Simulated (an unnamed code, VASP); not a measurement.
# Cu32H (interstitial H in fcc Cu, hop from an octahedral to the next tetrahedral site): VASP beside the unnamed code

Aim: how closely do two programs agree when they are given the same cell, functional and k mesh? Of the first pair: The structure shown is the start of the unnamed-code relaxation below; VASP solves that cell, so the two are compared at the walk's first step.

Method: plane waves, with VASP 6.6.1 beside it; PBEsol, in the unnamed code.

### Step 1. Starting point

The cell holds 33 atoms: 32 Cu and 1 H. Its edges and angles: a = 7.128 Å, b = 7.128 Å, c = 7.128 Å, α = 90.0°, β = 90.0°, γ = 90.0°. It derives from Cu (Cu (Fm-3m)). Nearest the centre at fractional (0.750, 0.500, 0.500): H33 at 0.00 Å, Cu13 at 1.78 Å, Cu27 at 1.78 Å, Cu24 at 1.78 Å, Cu31 at 1.78 Å, Cu32 at 1.78 Å, Cu29 at 1.78 Å, Cu2 at 3.09 Å.

### Step 2. The unnamed code: relaxation, PBEsol

The unnamed code runs on its default PAW (the set named soft_2) files.

The two programs are compared at the cell with which this relaxation starts, whose forces are those of its first step.

File input.yaml:

```yaml
relax:
  f_tol: 0.02
  max_steps: 80
  escape_saddle: false
crystal:
  lattice:
    - [7.12805788, 0.0, 0.0]
    - [0.0, 7.12805788, 0.0]
    - [0.0, 0.0, 7.12805788]
  atoms:
    - { symbol: Cu, position: [0.0, 0.0, 0.0] }
    - { symbol: Cu, position: [0.0, 0.25, 0.25] }
    - { symbol: Cu, position: [0.25, 0.0, 0.25] }
    - { symbol: Cu, position: [0.25, 0.25, 0.0] }
    - { symbol: Cu, position: [0.0, 0.0, 0.5] }
    - { symbol: Cu, position: [0.0, 0.25, 0.75] }
    - { symbol: Cu, position: [0.25, 0.0, 0.75] }
    - { symbol: Cu, position: [0.25, 0.25, 0.5] }
    - { symbol: Cu, position: [0.0, 0.5, 0.0] }
    - { symbol: Cu, position: [0.0, 0.75, 0.25] }
    - { symbol: Cu, position: [0.25, 0.5, 0.25] }
    - { symbol: Cu, position: [0.25, 0.75, 0.0] }
    - { symbol: Cu, position: [0.0, 0.5, 0.5] }
    - { symbol: Cu, position: [0.0, 0.75, 0.75] }
    - { symbol: Cu, position: [0.25, 0.5, 0.75] }
    - { symbol: Cu, position: [0.25, 0.75, 0.5] }
    - { symbol: Cu, position: [0.5, 0.0, 0.0] }
    - { symbol: Cu, position: [0.5, 0.25, 0.25] }
    - { symbol: Cu, position: [0.75, 0.0, 0.25] }
    - { symbol: Cu, position: [0.75, 0.25, 0.0] }
    - { symbol: Cu, position: [0.5, 0.0, 0.5] }
    - { symbol: Cu, position: [0.5, 0.25, 0.75] }
    - { symbol: Cu, position: [0.75, 0.0, 0.75] }
    - { symbol: Cu, position: [0.75, 0.25, 0.5] }
    - { symbol: Cu, position: [0.5, 0.5, 0.0] }
    - { symbol: Cu, position: [0.5, 0.75, 0.25] }
    - { symbol: Cu, position: [0.75, 0.5, 0.25] }
    - { symbol: Cu, position: [0.75, 0.75, 0.0] }
    - { symbol: Cu, position: [0.5, 0.5, 0.5] }
    - { symbol: Cu, position: [0.5, 0.75, 0.75] }
    - { symbol: Cu, position: [0.75, 0.5, 0.75] }
    - { symbol: Cu, position: [0.75, 0.75, 0.5] }
    - { symbol: H, position: [0.75, 0.5, 0.5] }
basis:
  ecutwfc: 420
  xc_grid: 2
hamiltonian:
  xc: pbesol
kpoints:
  mp_grid: { grid: [4, 4, 4] }
scf:
  occupations: { method: methfessel_paxton, width: 0.1 }
  max_iter: 120
output:
  forces: true
checkpoint:
  write: "../start.run"
  compress: false
  write_wavefunctions: true
  write_every: 100000
```

On the command line:

```console
> dft run input.yaml --threads 8 --pin off --max-ram 14131MiB --backend cpu --events-out ev --progress --plain --runs-dir out
```

Numbers of over 12 decimals in the logs are rounded to 6 here.

What it wrote:

```text
Engine: dft, aarch64-unknown-linux-gnu
Pseudopotentials: kind: paw
Pseudopotential: Cu, paw, valence charge 19, recommended cutoff 420 eV (normal), Cu.paw
Pseudopotential: H, paw, valence charge 1, recommended cutoff 420 eV (normal), H.paw
Functional definition: PBEsol
  exchange = pbesol_x
  correlation = pbesol_c
Crystal: 33 atoms, lattice volume = 362.171 Å³
Basis set: ecut = 420 eV, 7075 PW (Γ), exchange–correlation on 96×96×96 points (8 copies of the dense FFT grid, shifted against one another)
Bands: 366, of which v1, the nominal top of the filled ones, is band 305 counted from 1 (304 counted from 0)
Symmetry: 48 space group operations
Space group: Pm-3m (ITA 221), of the structure as read, at distance tolerance 7.1e-5 Å
k-points: 10 of 64
Non-local potential: Cu, projectors of the file, l = 0: 3, l = 1: 2, l = 2: 3, l = 3: 1
Non-local potential: H, projectors of the file, l = 0: 2, l = 1: 1
PAW form: soft (Blöchl's): semilocal exchange-correlation on the pseudo side does not see the compensation charge
PAW frozen core: Cu, regenerated for the run's functional, and the local potential with it (the file was generated under x = pbe(κ = 0.804, μ = 0.219515), c = pbe(β = 0.066725))
PAW one-centre angular grid: Cu, 590 points (default); XC on 64 Gauss nodes
PAW one-centre angular grid: H, 110 points (default); XC on 64 Gauss nodes
Initial density: superposition of atomic densities (neutral atoms: chi_scale 0, normalization atom), corrected by the library's trained network
Initial wavefunctions: pseudopotential atomic-orbital guess
Functional: x = pbesol(κ = 0.804, μ = 0.123457), c = pbesol(β = 0.046)
SCF iter   1: F=—  HF=-210856.116984 eV  |F-HF|=—  |Δ(HF+E_count)|=         —  Δρ=1.92e-2  dr2=6.75e-1  ethr=1.77e-3  ⟨swp⟩=4.9  Hψ=11522  notcnv=0  defer=195
preconditioner: auto → Kerker (q_TF=auto, 2.975 Å⁻¹)  [metal: Δε(μ)=0.019 eV  Ē_g=10.423 eV  σ=0.100 eV  W_gap=0.16  n_scr=170 (ndim 8)  ℏωp=36.7 eV  f_vac=0.000  D(μ)=14.25/eV (n_scr^D=122)]
SCF iter   2: F=—  HF=-210855.962480 eV  |F-HF|=—  |Δ(HF+E_count)|=   1.55e-1  S|Δr|=    0.00e0  Δρ=2.30e-3  dr2=1.22e-2  ethr=1.11e-4  ⟨swp⟩=2.0  Hψ=5891  notcnv=0  defer=512
SCF iter   3: F=—  HF=-210855.956389 eV  |F-HF|=—  |Δ(HF+E_count)|=   6.09e-3  S|Δr|=    0.00e0  Δρ=2.17e-3  dr2=1.10e-2  ethr=2.01e-6  ⟨swp⟩=2.1  Hψ=4946  notcnv=0  defer=512
SCF iter   4: F=—  HF=-210855.952343 eV  |F-HF|=—  |Δ(HF+E_count)|=   4.05e-3  S|Δr|=    0.00e0  Δρ=2.57e-4  dr2=2.73e-4  ethr=1.81e-6  ⟨swp⟩=2.0  Hψ=4782  notcnv=0  defer=512
SCF iter   5: F=—  HF=-210855.952796 eV  |F-HF|=—  |Δ(HF+E_count)|=   4.54e-4  S|Δr|=    0.00e0  Δρ=2.05e-4  dr2=1.02e-4  ethr=4.48e-8  ⟨swp⟩=2.0  Hψ=6193  notcnv=0  defer=512
SCF iter   6: F=—  HF=-210855.952768 eV  |F-HF|=—  |Δ(HF+E_count)|=   2.87e-5  S|Δr|=    0.00e0  Δρ=7.50e-5  dr2=4.37e-5  ethr=1.68e-8  ⟨swp⟩=2.0  Hψ=6188  notcnv=0  defer=512
SCF iter   7: F=—  HF=-210855.952766 eV  |F-HF|=—  |Δ(HF+E_count)|=   1.93e-6  S|Δr|=    0.00e0  Δρ=3.59e-5  dr2=1.13e-5  ethr=7.18e-9  ⟨swp⟩=2.1  Hψ=4904  notcnv=0  defer=512
SCF iter   8: F=-210855.952764 eV  HF=-210855.952765 eV  |F-HF|=9.25e-7  |Δ(HF+E_count)|=   1.31e-6  S|Δr|=    0.00e0  Δρ=8.83e-6  dr2=8.62e-7  ethr=1.64e-9  ⟨swp⟩=3.0  Hψ=9478  notcnv=0
SCF 1 converged in 8 iterations: F = -210855.952764 eV  dr2 = 8.62e-7
  greatest PAW one-centre occupation: 1.000 electrons in one spin orbital (limit 2), on the Cu atom at site 29 (counted from 0), in its partial waves of l = 0
relax step   1: F+E_penalty+E_count = -210855.95276359 eV  Δ(F+E_penalty+E_count) = +0.000e0 eV  max|allowed force component| = 5.644e-1 eV/Å  Δτ_max = 0.0000 Å  (8 SCF iters, dr2 threshold 1.00e-5 eV, accepted)
Initial density: handed on by an earlier stage of this run
Initial wavefunctions: those handed on with the density
iter 1 solved again at ethr=7.20e-7 eV; its pass at ethr=3.10e-3 eV (dr2=4.38e-3 eV) is discarded
SCF iter   1: F=—  HF=-210855.998563 eV  |F-HF|=—  |Δ(HF+E_count)|=         —  Δρ=1.67e-3  dr2=4.43e-3  ethr=7.20e-7  ⟨swp⟩=2.1  Hψ=12944  notcnv=0  defer=392
preconditioner: auto → Kerker (q_TF=auto, 2.975 Å⁻¹)  [metal: Δε(μ)=0.031 eV  Ē_g=10.495 eV  σ=0.100 eV  W_gap=0.26  n_scr=170 (ndim 8)  ℏωp=36.7 eV  f_vac=0.000  D(μ)=12.45/eV (n_scr^D=92)]
SCF iter   2: F=—  HF=-210855.996590 eV  |F-HF|=—  |Δ(HF+E_count)|=   1.97e-3  S|Δr|=    0.00e0  Δρ=9.59e-4  dr2=1.78e-3  ethr=7.20e-7  ⟨swp⟩=2.0  Hψ=4777  notcnv=0  defer=392
SCF iter   3: F=—  HF=-210855.995817 eV  |F-HF|=—  |Δ(HF+E_count)|=   7.73e-4  S|Δr|=    0.00e0  Δρ=1.13e-4  dr2=1.73e-4  ethr=2.92e-7  ⟨swp⟩=2.0  Hψ=6178  notcnv=0  defer=392
SCF iter   4: F=—  HF=-210855.995795 eV  |F-HF|=—  |Δ(HF+E_count)|=   2.15e-5  S|Δr|=    0.00e0  Δρ=9.78e-5  dr2=4.17e-5  ethr=2.84e-8  ⟨swp⟩=2.0  Hψ=4913  notcnv=0  defer=392
[...]
k-point 9: bands = [... 301 lower, 18.5116, 18.5116, 18.5231, 18.5231, 18.5231, 18.5269, 18.5269, 18.5269, ... 57 higher]
--- Relaxed structure (4 steps of the walk, 4 accepted, 0 SCFs on fresh bases) ---
  F+E_penalty+E_count = -210856.02493461 eV   max|allowed force component| = 3.895e-4 eV/Å
  atoms:
    - { symbol: Cu, position: [0.000336106, 0, 0] }
    - { symbol: Cu, position: [0.0010245, 0.248975, 0.248975] }
    - { symbol: Cu, position: [0.25, 0, 0.249664] }
    - { symbol: Cu, position: [0.25, 0.249664, 0] }
    - { symbol: Cu, position: [0.00108702, 0, 0.5] }
    - { symbol: Cu, position: [0.0010245, 0.248975, 0.751025] }
    - { symbol: Cu, position: [0.25, 0, 0.750336] }
    - { symbol: Cu, position: [0.25, 0.248913, 0.5] }
    - { symbol: Cu, position: [0.00108702, 0.5, 0] }
    - { symbol: Cu, position: [0.0010245, 0.751025, 0.248975] }
    - { symbol: Cu, position: [0.25, 0.5, 0.248913] }
    - { symbol: Cu, position: [0.25, 0.750336, 0] }
    - { symbol: Cu, position: [0.00565298, 0.5, 0.5] }
    - { symbol: Cu, position: [0.0010245, 0.751025, 0.751025] }
    - { symbol: Cu, position: [0.25, 0.5, 0.751087] }
    - { symbol: Cu, position: [0.25, 0.751087, 0.5] }
    - { symbol: Cu, position: [0.499664, 0, 0] }
    - { symbol: Cu, position: [0.498975, 0.248975, 0.248975] }
    - { symbol: Cu, position: [0.75, 0, 0.248913] }
    - { symbol: Cu, position: [0.75, 0.248913, 0] }
    - { symbol: Cu, position: [0.498913, 0, 0.5] }
    - { symbol: Cu, position: [0.498975, 0.248975, 0.751025] }
    - { symbol: Cu, position: [0.75, 0, 0.751087] }
    - { symbol: Cu, position: [0.75, 0.244347, 0.5] }
    - { symbol: Cu, position: [0.498913, 0.5, 0] }
    - { symbol: Cu, position: [0.498975, 0.751025, 0.248975] }
    - { symbol: Cu, position: [0.75, 0.5, 0.244347] }
    - { symbol: Cu, position: [0.75, 0.751087, 0] }
    - { symbol: Cu, position: [0.494347, 0.5, 0.5] }
    - { symbol: Cu, position: [0.498975, 0.751025, 0.751025] }
    - { symbol: Cu, position: [0.75, 0.5, 0.755653] }
    - { symbol: Cu, position: [0.75, 0.755653, 0.5] }
    - { symbol: H, position: [0.75, 0.5, 0.5] }
```

Wall time 51 s (8 threads of Arm Neoverse V2, shared host); peak memory 5.6 GiB.

Reading the cycles: dr2 is the Hartree energy of the density residual (eV), the measure of convergence; HF is the Harris–Foulkes estimate of the energy, which meets the free energy F at convergence.

### Step 3. VASP: single point, PBEsol, start cell, pair 1

The same cell, functional, mesh and smearing now go to VASP, with its own data sets.

Lines of VASP's logs that name or quote its potential files are left out.

File INCAR:

```
SYSTEM = Cu32H
PREC = Accurate
ENCUT = 520
EDIFF = 1E-06
NELM = 120
ISMEAR = 1
SIGMA = 0.1
LREAL = Auto
ALGO = Normal
GGA = PS
NBANDS = 204
LASPH = .TRUE.
LORBIT = 11
LWAVE = .FALSE.
LCHARG = .FALSE.
ISIF = 2
GGA_COMPAT = .FALSE.
KPAR = 4
```

File POSCAR:

```
Cu32H
1.0
    7.1280578828      0.0000000000      0.0000000000
    0.0000000000      7.1280578828      0.0000000000
    0.0000000000      0.0000000000      7.1280578828
Cu H
32 1
Direct
    0.9999999436      0.0000000082      0.0000000082
    0.9999999436      0.2500000068      0.2500000068
    0.2499999422      0.0000000082      0.2500000068
    0.2499999422      0.2500000068      0.0000000082
    0.9999999436      0.0000000082      0.5000000082
    0.9999999436      0.2500000068      0.7500000096
    0.2499999422      0.0000000082      0.7500000096
    0.2499999422      0.2500000068      0.5000000082
    0.9999999436      0.5000000082      0.0000000082
    0.9999999436      0.7500000096      0.2500000068
    0.2499999422      0.5000000082      0.2500000068
    0.2499999422      0.7500000096      0.0000000082
    0.9999999436      0.5000000082      0.5000000082
    0.9999999436      0.7500000096      0.7500000096
    0.2499999422      0.5000000082      0.7500000096
    0.2499999422      0.7500000096      0.5000000082
    0.4999999408      0.0000000082      0.0000000082
    0.4999999408      0.2500000068      0.2500000068
    0.7499999422      0.0000000082      0.2500000068
    0.7499999422      0.2500000068      0.0000000082
    0.4999999408      0.0000000082      0.5000000082
    0.4999999408      0.2500000068      0.7500000096
    0.7499999422      0.0000000082      0.7500000096
    0.7499999422      0.2500000068      0.5000000082
    0.4999999408      0.5000000082      0.0000000082
    0.4999999408      0.7500000096      0.2500000068
    0.7499999422      0.5000000082      0.2500000068
    0.7499999422      0.7500000096      0.0000000082
    0.4999999408      0.5000000082      0.5000000082
    0.4999999408      0.7500000096      0.7500000096
    0.7499999422      0.5000000082      0.7500000096
    0.7499999422      0.7500000096      0.5000000082
    0.7499999422      0.5000000082      0.5000000082
```

File KPOINTS:

```
Automatic mesh
0
Gamma
4 4 4
0 0 0
```

PAW data sets: Cu and H (PBE family, release 64).

On the command line:

```console
> mpirun -np 4 vasp_std
```

What it wrote:

```text
[banner, memory and clock lines left out]
running    4 mpi-ranks, on    1 nodes
[...]
|                                                                             |
|               ----> ADVICE to this user running VASP <----                  |
|                                                                             |
|     You enforced a specific xc type in the INCAR file but a different       |
|     [... a line on the potential file left out ...]
|     I HOPE YOU KNOW WHAT YOU ARE DOING!                                     |
|                                                                             |

 LDA part: xc-table for (Slater+PW92), standard interpolation
 POSCAR, INCAR and KPOINTS ok, starting setup
[...]
entering main loop
       N       E                     dE             d eps       ncg     rms          rms(c)
DAV:   1     0.411540395890E+04    0.41154E+04   -0.13833E+05  4080   0.313E+03
DAV:   2     0.679698520503E+03   -0.34357E+04   -0.33376E+04  4080   0.708E+02
DAV:   3    -0.102156743435E+03   -0.78186E+03   -0.74017E+03  4080   0.328E+02
DAV:   4    -0.174248658454E+03   -0.72092E+02   -0.67178E+02  4416   0.129E+02
[...]
DAV:  18    -0.140757570137E+03    0.44277E-05   -0.16790E-05  4456   0.473E-02    0.764E-03
DAV:  19    -0.140757568686E+03    0.14510E-05   -0.35414E-06  3468   0.146E-02    0.348E-03
DAV:  20    -0.140757568955E+03   -0.26836E-06   -0.79154E-07  2324   0.106E-02
   1 F= -.14075757E+03 E0= -.14075691E+03  d E =-.196297E-02
```

From OUTCAR (step 3):

```text
  Total        5.0635306      5.0635306      5.0635306      0.0000000     -0.0000000     -0.0000000
  in kB       22.4001210     22.4001210     22.4001210      0.0000000     -0.0000000     -0.0000000
  external PRESSURE =      22.4001210 kB  Pullay stress =       0.0000000 kB

 POSITION                                       TOTAL-FORCE (eV/Angst)
 -----------------------------------------------------------------------------------
      7.12806      0.00000      0.00000        -0.001005      0.000000     -0.000000
      7.12806      1.78201      1.78201         0.067620     -0.067620     -0.067620
      1.78201      0.00000      1.78201         0.000000      0.000000      0.001005
      1.78201      1.78201      0.00000         0.000000      0.001005     -0.000000
      7.12806      0.00000      3.56403         0.003186      0.000000     -0.000000
      7.12806      1.78201      5.34604         0.067620     -0.067620      0.067620
      1.78201      0.00000      5.34604         0.000000      0.000000     -0.001005
      1.78201      1.78201      3.56403         0.000000     -0.003186     -0.000000
      7.12806      3.56403      0.00000         0.003186      0.000000     -0.000000
      7.12806      5.34604      1.78201         0.067620      0.067620     -0.067620
      1.78201      3.56403      1.78201         0.000000      0.000000     -0.003186
      1.78201      5.34604      0.00000         0.000000     -0.001005     -0.000000
      7.12806      3.56403      3.56403         0.574609      0.000000     -0.000000
      7.12806      5.34604      5.34604         0.067620      0.067620      0.067620
[...]
-----------------------------------------------------------------------------------
    total drift:                                0.000027     -0.000032     -0.000027

  FREE ENERGIE OF THE ION-ELECTRON SYSTEM (eV)
  ---------------------------------------------------
  free  energy   TOTEN  =      -140.7575689548 eV

  energy  without entropy=     -140.7556059898  energy(sigma->0) =     -140.75691463

[... 3 further parts left out ...]
[key lines of the parts left out:]
E-fermi :   7.9941
```

This run has no spin polarisation. Its electron count is odd, so without a moment it is a metal by construction.

### Step 4. Side by side

Known differences besides the potentials themselves: the data sets hold 609 valence electrons in the unnamed code (on its default PAW (the set named soft_2) files) and 353 in VASP; the cutoff is 420 eV in the unnamed code and 520 eV in VASP (PREC = Accurate, projectors in real space); the unnamed code makes its cores anew for this functional, VASP keeps those of its PBE data sets. Total energies have different zeros and are not compared.

Forces on 7 of the 33 atoms, those with the largest forces and the largest differences (eV/Å; atoms numbered as in POSCAR):

```csv
atom,"unnamed code x, y, z","VASP x, y, z"
Cu10,"0.068, 0.068, -0.068","0.068, 0.068, -0.068"
Cu13,"0.564, 0.000, 0.000","0.575, 0.000, 0.000"
Cu24,"0.000, -0.564, 0.000","0.000, -0.575, 0.000"
Cu27,"0.000, 0.000, -0.564","0.000, 0.000, -0.575"
Cu29,"-0.564, 0.000, 0.000","-0.575, 0.000, 0.000"
Cu31,"0.000, 0.000, 0.564","0.000, 0.000, 0.575"
Cu32,"0.000, 0.564, 0.000","0.000, 0.575, 0.000"
```

The forces differ by 2.6 meV/Å r.m.s., which is 1.8 % of the r.m.s. force of 0.145 eV/Å (both taken over all components).

### Step 5. The unnamed code: relaxation, PBEsol

This run makes the geometry at which the two programs are then compared.

The structure compared here is the end of the unnamed-code relaxation.

This is the run of step 2 again, met here at its other cell.

(Part 1 of 2 ends here.)

[Lines on the potential files, build, host, timing and source positions are cut from VASP's logs without a mark.]

[Logs are printed without paths, hosts, clocks, repeated set-up lines and the standing remarks that a program may print on its own settings, such as how far it seeks lower states.]

[Hosts, paths, dates, database ids (printed as entryN), source tags and the programs' standing remarks are cut or masked in the printed files.]

[VASP runs that did not converge can be left out without a line of their own.]
